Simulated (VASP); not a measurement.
# SrCd2Sb2 (P-3m1) in VASP: a series of runs

The runs below take SrCd2Sb2 through single point, with PBEsol.

Everything below comes from runs of VASP 6.6.1. Logs are shortened: lines on timing, memory, paths and dates and some standing lists are left out, and cuts for length are marked.

## Step 1: The cell of the first run

It takes space group P-3m1 (No. 164, trigonal). Conventional cell: a = 4.709 Å, b = 4.709 Å, c = 7.822 Å, α = 90.00°, β = 90.00°, γ = 120.00°. Within 4.4 Å of Sr (site symmetry -3m) lie 6 Sb at 3.35 Å and 6 Cd at 3.97 Å. Cd (site symmetry 3m) has 4 Sb at 2.87 to 2.97 Å and 3 Cd at 3.40 Å within 3.8 Å. Within 3.8 Å of Sb (site symmetry 3m) lie 4 Cd at 2.87 to 2.97 Å and 3 Sr at 3.35 Å.

## Step 2: Single point, PBEsol

INCAR reads:

```
SYSTEM = SrCd2Sb2
ALGO = Normal
EDIFF = 1E-6
ENCUT = 500
GGA = PS
GGA_COMPAT = .False.
ISIF = 2
ISMEAR = -1
LASPH = .True.
LCHARG = .False.
LREAL = .False.
LWAVE = .False.
NBANDS = 30
NELM = 120
PREC = Accurate
SIGMA = 0.05
```

KPOINTS reads:

```
k-points
0
Gamma
  4 4 2
  0 0 0
```

POSCAR reads:

```
SrCd2Sb2
1.0
    4.7090000000      0.0000000000      0.0000000000
   -2.3545000000      4.0781140000      0.0000000000
    0.0000000000      0.0000000000      7.8220000000
Sr Cd Sb
1 2 2
Direct
    0.0000000000      0.0000000000      0.0000000000
    0.3333333333      0.6666666667      0.6308000000
    0.6666666667      0.3333333333      0.3692000000
    0.3333333333      0.6666666667      0.2508000000
    0.6666666667      0.3333333333      0.7492000000
```

Potentials or basis: VASP PAW PBE potentials, release 64 (Sr_sv, Cd, Sb).

Run with:

```bash
> cat potpaw_PBE.64/Sr_sv/POTCAR potpaw_PBE.64/Cd/POTCAR potpaw_PBE.64/Sb/POTCAR > POTCAR
> mpirun -np 1 vasp_std > vasp.out
```

OUTCAR:

```text
SYSTEM = SrCd2Sb2
   EDIFF = 1E-6
   ENCUT = 500
   GGA = PS
   ISIF = 2
   ISMEAR = -1
   LASPH = .True.
   LREAL = .False.
   NELM = 120
   PREC = Accurate

 ion  position               nearest neighbor table
   1  0.000  0.000  0.000-   4 3.35   5 3.35   5 3.35   4 3.35   5 3.35   4 3.35   2 3.97   3 3.97
                             2 3.97   3 3.97   3 3.97   2 3.97
   2  0.333  0.667  0.631-   5 2.87   5 2.87   5 2.87   4 2.97   3 3.40   3 3.40   3 3.40   1 3.97
                             1 3.97   1 3.97
   3  0.667  0.333  0.369-   4 2.87   4 2.87   4 2.87   5 2.97   2 3.40   2 3.40   2 3.40   1 3.97
                             1 3.97   1 3.97
   4  0.333  0.667  0.251-   3 2.87   3 2.87   3 2.87   2 2.97   1 3.35   1 3.35   1 3.35
   5  0.667  0.333  0.749-   2 2.87   2 2.87   2 2.87   3 2.97   1 3.35   1 3.35   1 3.35

  LATTYP: Found a hexagonal cell.
 ALAT       =     4.7090000000
 C/A-ratio  =     1.6610745381

  Lattice vectors:

 A1 = (   4.7090000000,   0.0000000000,   0.0000000000)
 A2 = (  -2.3545000000,   4.0781140000,   0.0000000000)
 A3 = (   0.0000000000,   0.0000000000,   7.8220000000)

Analysis of symmetry for initial positions (statically):
=====================================================================
 Subroutine PRICEL returns:
 Original cell was already a primitive cell.

 Routine SETGRP: Setting up the symmetry group for a
 hexagonal supercell.

 Subroutine GETGRP returns: Found 12 space group operations
 (whereof 12 operations were pure point group operations)
 out of a pool of 24 trial point group operations.

The static configuration has the point symmetry D_3d.

Analysis of symmetry for dynamics (positions and initial velocities):
=====================================================================
 Subroutine PRICEL returns:
 Original cell was already a primitive cell.

 Routine SETGRP: Setting up the symmetry group for a
 hexagonal supercell.

 Subroutine GETGRP returns: Found 12 space group operations
 (whereof 12 operations were pure point group operations)
 out of a pool of 24 trial point group operations.

The dynamic configuration has the point symmetry D_3d.

 Subroutine INISYM returns: Found 12 space group operations
 (whereof 12 operations are pure point group operations),
 and found     1 'primitive' translations

----------------------------------------------------------------------------------------

                                     Primitive cell

  volume of cell :     150.2124

  direct lattice vectors                    reciprocal lattice vectors
     4.709000000  0.000000000  0.000000000     0.212359312  0.122605695  0.000000000
    -2.354500000  4.078114000  0.000000000     0.000000000  0.245211389  0.000000000
     0.000000000  0.000000000  7.822000000     0.000000000  0.000000000  0.127844541

  length of vectors
     4.709000000  4.709000324  7.822000000     0.245211406  0.245211389  0.127844541

  position of ions in fractional coordinates (direct lattice)
     0.000000000  0.000000000  0.000000000
     0.333333333  0.666666667  0.630800000
     0.666666667  0.333333333  0.369200000
     0.333333333  0.666666667  0.250800000
     0.666666667  0.333333333  0.749200000

  ion indices of the primitive-cell ions
   primitive index   ion index
                 1           1
                 2           2
                 3           3
                 4           4
                 5           5

----------------------------------------------------------------------------------------

 KPOINTS: k-points

Automatic generation of k-mesh.
 Grid dimensions read from file:
 generate k-points for:    4    4    2

 Generating k-lattice:

  Cartesian coordinates                     Fractional coordinates (reciprocal lattice)
     0.053089828  0.030651424  0.000000000     0.250000000 -0.000000000  0.000000000
     0.000000000  0.061302847  0.000000000     0.000000000  0.250000000  0.000000000
     0.000000000  0.000000000  0.063922271     0.000000000  0.000000000  0.500000000

  Length of vectors
     0.061302852  0.061302847  0.063922271

  Shift w.r.t. Gamma in fractional coordinates (k-lattice)
     0.000000000  0.000000000  0.000000000

 Subroutine IBZKPT returns following result:
 ===========================================

 Found      8 irreducible k-points:

 Following reciprocal coordinates:
            Coordinates               Weight
  0.000000  0.000000  0.000000      1.000000
  0.250000 -0.000000  0.000000      6.000000
  0.500000 -0.000000  0.000000      3.000000
  0.250000  0.250000  0.000000      6.000000
  0.000000  0.000000  0.500000      1.000000
  0.250000 -0.000000  0.500000      6.000000
  0.500000 -0.000000  0.500000      3.000000
  0.250000  0.250000  0.500000      6.000000
   k-points           NKPTS =      8   k-points in BZ     NKDIM =      8   number of bands    NBANDS=     30
   number of dos      NEDOS =    301   number of ions     NIONS =      5
   total plane-waves  NPLWV =  77760
   dimension x,y,z NGX =    36 NGY =   36 NGZ =   60
   dimension x,y,z NGXF=    72 NGYF=   72 NGZF=  120
   ions per type =               1   2   2
   NGX,Y,Z   is equivalent  to a cutoff of  12.71, 12.71, 12.75 a.u.
   NGXF,Y,Z  is equivalent  to a cutoff of  25.42, 25.42, 25.50 a.u.
 SYSTEM =  SrCd2Sb2
   PREC   = accura    normal or accurate (medium, high low for compatibility)
   ISTART =      0    job   : 0-new  1-cont  2-samecut
   ICHARG =      2    charge: 1-file 2-atom 10-const
   ISPIN  =      1    spin polarized calculation?
   LNONCOLLINEAR =      F non collinear calculations
   LSORBIT =      F    spin-orbit coupling
   LASPH  =      T    aspherical Exc in radial PAW
   ENCUT  =  500.0 eV  36.75 Ry    6.06 a.u.   8.59  8.59 14.26*2*pi/ulx,y,z
   NELM   =    120;   NELMIN=  2; NELMDL= -5     # of ELM steps
   EDIFF  = 0.1E-05   stopping-criterion for ELM
   LREAL  =      F    real-space projection
   EDIFFG = 0.1E-04   stopping-criterion for IOM
   NSW    =      0    number of steps for IOM
   IBRION =     -1    ionic relax: 0-MD 1-quasi-New 2-CG
   NFREE  =      0    steps in history (QN), initial steepest desc. (CG)
   ISIF   =      2    stress and relaxation
   ISYM   =      2    0-nonsym 1-usesym 2-fastsym
   POTIM  = 0.5000    time-step for ionic-motion
   TEBEG  =    0.0;   TEEND  =   0.0 temperature during run
   PSTRESS=    0.0 pullay stress
   NELECT =      44.0000    total number of electrons
   NUPDOWN=      -1.0000    fix difference up-down
   EMIN   =  10.00;   EMAX   =-10.00  energy-range for DOS
   EFERMI =   0.00;   METHOD = LEGACY
   ISMEAR =    -1;   SIGMA  =   0.05  broadening in eV -4-tet -1-fermi 0-gaus
   EFERMI_NEDOS =   21; number of points for ismear=-14 and -15
   IALGO  =     38    algorithm
   IMIX   =      4    mixing-type and parameters
     AMIX     =   0.40;   BMIX     =  1.00
     AMIX_MAG =   1.60;   BMIX_MAG =  1.00
  volume/ion in A,a.u.               =      30.04       202.74
  Fermi-wavevector in a.u.,A,eV,Ry     =   1.087236  2.054578 16.083200  1.182082
  Thomas-Fermi vector in A             =   2.223391
   LORBIT       =      0    0 simple, 1 ext, 2 COOP (PROOUT), +10 PAW based schemes
   GGA     = PS    functional components
   LHFCALC =     F    Hartree Fock is set to
   AEXX    =    0.0000 exact exchange contribution
   IVDW    =     0    specifies the selected vdW correction
   LEPSILON=     F    determine dielectric tensor
   LRPA    =     F    only Hartree local field effects (RPA)
 non-spin polarized calculation
  energy-cutoff  :      500.00
  volume of cell :      150.21
 maximum number of plane-waves:      3851
 NGX is ok and might be reduce to    36
   NGX = 17   NGY = 17   NGZ = 29

 number of electron      43.9999992 magnetization

 Free energy of the ion-electron system (eV)
  ---------------------------------------------------
  ext. energy  EPLUGINS =         0.00000000
  ---------------------------------------------------
  free energy    TOTEN  =       -15.76008772 eV

  energy without entropy =      -15.75324291  energy(sigma->0) =      -15.75666531

 E-fermi :   3.9929     XC(G=0):  -9.4658

 val. band max:        3.9718207148   @ k =   0.0000   0.0000   0.5000
 cond. band min:       4.1323656806   @ k =   0.0000   0.0000   0.0000
 fundamental gap:      0.1605449658
 Fermi energy:         3.9929380304

 k-point     1 :       0.0000    0.0000    0.0000
  band No.  band energies     occupation
      1     -31.8585      2.00000
      2     -13.9633      2.00000
      3     -13.8690      2.00000
      4     -13.8690      2.00000
      5      -6.4372      2.00000
      6      -6.0577      2.00000
[... 22 lines left out ...]
     29       7.0718      0.00000
     30       7.5639      0.00000

 k-point     2 :       0.2500   -0.0000    0.0000
  band No.  band energies     occupation
      1     -31.8570      2.00000
      2     -13.9510      2.00000
      3     -13.9120      2.00000
      4     -13.8779      2.00000
      5      -6.2052      2.00000
      6      -6.0350      2.00000
[... 22 lines left out ...]
     29       7.7885      0.00000
     30       8.0777      0.00000

 k-point     3 :       0.5000   -0.0000    0.0000
  band No.  band energies     occupation
      1     -31.8555      2.00000
      2     -13.9557      2.00000
      3     -13.9369      2.00000
      4     -13.8868      2.00000
      5      -6.0601      2.00000
      6      -5.9933      2.00000
[... 22 lines left out ...]
     29       8.1908      0.00000
     30       8.2030      0.00000

 k-point     4 :       0.2500    0.2500    0.0000
  band No.  band energies     occupation
      1     -31.8555      2.00000
      2     -13.9385      2.00000
      3     -13.9377      2.00000
      4     -13.9036      2.00000
      5      -6.0327      2.00000
      6      -6.0206      2.00000
[... 22 lines left out ...]
     29       8.6165      0.00000
     30       8.6212      0.00000

 k-point     5 :       0.0000    0.0000    0.5000
  band No.  band energies     occupation
      1     -31.8585      2.00000
      2     -13.9639      2.00000
      3     -13.8690      2.00000
      4     -13.8690      2.00000
      5      -6.2304      2.00000
      6      -6.1613      2.00000
[... 22 lines left out ...]
     29       7.5802      0.00000
     30       8.0490      0.00000

 k-point     6 :       0.2500   -0.0000    0.5000
  band No.  band energies     occupation
      1     -31.8570      2.00000
      2     -13.9513      2.00000
      3     -13.9119      2.00000
      4     -13.8779      2.00000
      5      -6.1099      2.00000
      6      -6.0740      2.00000
[... 22 lines left out ...]
     29       7.4782      0.00000
     30       8.4066      0.00000

 k-point     7 :       0.5000   -0.0000    0.5000
  band No.  band energies     occupation
      1     -31.8555      2.00000
      2     -13.9556      2.00000
      3     -13.9369      2.00000
      4     -13.8869      2.00000
      5      -6.0342      2.00000
      6      -6.0083      2.00000
[... 22 lines left out ...]
     29       8.3263      0.00000
     30       9.4853      0.00000

 k-point     8 :       0.2500    0.2500    0.5000
  band No.  band energies     occupation
      1     -31.8555      2.00000
      2     -13.9385      2.00000
      3     -13.9375      2.00000
      4     -13.9036      2.00000
      5      -6.0181      2.00000
      6      -6.0157      2.00000
[... 22 lines left out ...]
     29       8.1053      0.00000
     30       8.6748      0.00000

------------------------ aborting loop because EDIFF is reached ----------------------------------------

  FORCE on cell =-STRESS in cart. coord.  units (eV):
  Direction    XX          YY          ZZ          XY          YZ          ZX
  --------------------------------------------------------------------------------------
  -------------------------------------------------------------------------------------
  Total        0.1132862      0.1132863     -0.8871407     -0.0000000      0.0000000      0.0000000
  in kB        1.2083197      1.2083199     -9.4623111     -0.0000000      0.0000000      0.0000000
  external PRESSURE =      -2.3485572 kB  Pullay stress =       0.0000000 kB

 VOLUME and BASIS-vectors are now :
 -----------------------------------------------------------------------------
  energy-cutoff  :      500.00
  volume of cell :      150.21
      direct lattice vectors                 reciprocal lattice vectors
     4.709000000  0.000000000  0.000000000     0.212359312  0.122605695  0.000000000
    -2.354500000  4.078114000  0.000000000     0.000000000  0.245211389  0.000000000
     0.000000000  0.000000000  7.822000000     0.000000000  0.000000000  0.127844541

 POSITION                                       TOTAL-FORCE (eV/Angst)
 -----------------------------------------------------------------------------------
      0.00000      0.00000      0.00000        -0.000000     -0.000000      0.000000
     -0.00000      2.71874      4.93412         0.000000      0.000000      0.002260
      2.35450      1.35937      2.88788         0.000000     -0.000000     -0.002260
     -0.00000      2.71874      1.96176        -0.000000     -0.000000     -0.078547
      2.35450      1.35937      5.86024        -0.000000      0.000000      0.078547
 -----------------------------------------------------------------------------------
    total drift:                                0.000000     -0.000000      0.000000

  FREE ENERGIE OF THE ION-ELECTRON SYSTEM (eV)
  ---------------------------------------------------
  free  energy   TOTEN  =       -15.7600877179 eV

  energy  without entropy=      -15.7532429086  energy(sigma->0) =      -15.75666531
```

Wall time 35 s (1 thread of Intel Xeon 8481C, shared host); peak memory 0.27 GiB.

Results:

| Property | Result |
| --- | --- |
| Free energy | -15.7601 eV |
| Pressure | -0.2 GPa |
| Largest force | 0.079 eV/Å |
| Band gap on the k mesh | 0.01 eV (least direct gap 0.17 eV) |

Forces on the atoms (eV/Å):
```
Sr   0.000  0.000  0.000
Cd   0.000  0.000  0.002
Cd   0.000  0.000 -0.002
Sb   0.000  0.000 -0.079
Sb   0.000  0.000  0.079
```

Levels at points of the mesh, in eV from the valence-band top:
| k point | band 19 | band 20 | band 21 | band 22 | band 23 | band 24 | band 25 | band 26 |
| --- | --- | --- | --- | --- | --- | --- | --- | --- |
| (0.00, 0.00, 0.00) | -1.31 | -0.30 | 0.00 | 0.00 | 0.17 | 0.53 | 1.81 | 2.21 |
| (0.50, 0.00, 0.00) | -2.75 | -2.12 | -2.11 | -1.37 | 0.40 | 2.08 | 2.24 | 3.85 |
| (0.00, 0.00, 0.50) | -0.86 | -0.86 | -0.72 | -0.72 | 0.01 | 1.27 | 2.27 | 2.27 |
| (0.50, 0.00, 0.50) | -2.38 | -2.28 | -1.11 | -1.08 | 0.89 | 1.18 | 1.30 | 1.77 |

Caveat: semilocal functionals underestimate gaps, and a narrow one can read as zero; the PAW data sets were made with another functional, which shifts forces and pressure a little; spin-orbit coupling is left out, which moves the levels of the heavy elements. A k mesh can miss the band edges.

## Step 3: Single point, PBEsol

INCAR reads:

```
SYSTEM = SrCd2Sb2
  PREC = Accurate
  ENCUT = 500
  EDIFF = 1E-6
  ISMEAR = -1
  SIGMA = 0.05
  LREAL = .False.
  LASPH = .True.
  NELM = 120
  ALGO = Normal
  ISIF = 2
  LWAVE = .False.
  LCHARG = .True.
  GGA = PS
  LELF = .True.
  LVHAR = .True.
  NBANDS = 30
  GGA_COMPAT = .False.
```

KPOINTS reads:

```
Automatic mesh
0
Gamma
  4 4 3
  0 0 0
```

POSCAR is that of step 2.

Potentials or basis: VASP PAW PBE potentials, release 64 (Sr_sv, Cd, Sb).

Run with:

```bash
> cat potpaw_PBE.64/Sr_sv/POTCAR potpaw_PBE.64/Cd/POTCAR potpaw_PBE.64/Sb/POTCAR > POTCAR
> mpirun -np 1 vasp_std > vasp.out
```

Wall time 50 s (1 thread of Intel Xeon 8481C, shared host); peak memory 0.28 GiB.

Results (log left out):

```
Free energy            : -15.7577 eV
Pressure               : -0.3 GPa
Largest force          : 0.066 eV/Å
Band gap on the k mesh : zero (bands 22 and 23 overlap by 0.01 eV)
```

Forces on the atoms (eV/Å):
```
Sr   0.000  0.000  0.000
Cd   0.000  0.000  0.004
Cd   0.000  0.000 -0.004
Sb   0.000  0.000 -0.066
Sb   0.000  0.000  0.066
```

Stress tensor (GPa, compression positive):
```
 0.08  0.00  0.00
 0.00  0.08  0.00
 0.00  0.00 -0.92
```

Levels at points of the mesh, in eV from the Fermi level:
```
           k point  band 18  band 19  band 20  band 21  band 22  band 23  band 24  band 25  band 26  band 27
(0.00, 0.00, 0.00)    -1.31    -1.31    -0.29     0.01     0.01     0.18     0.54     1.81     2.22     2.22
(0.50, 0.00, 0.00)    -4.24    -2.75    -2.12    -2.11    -1.36     0.40     2.08     2.24     3.85     4.16
```

Caveat: the k points lie up to 0.39 Å⁻¹ apart; semilocal functionals underestimate gaps, and a narrow one can read as zero; the PAW data sets were made with another functional, which shifts forces and pressure a little; spin-orbit coupling is left out, which moves the levels of the heavy elements.

The gap in the log of VASP goes by the Fermi energy; the results here count the filled bands.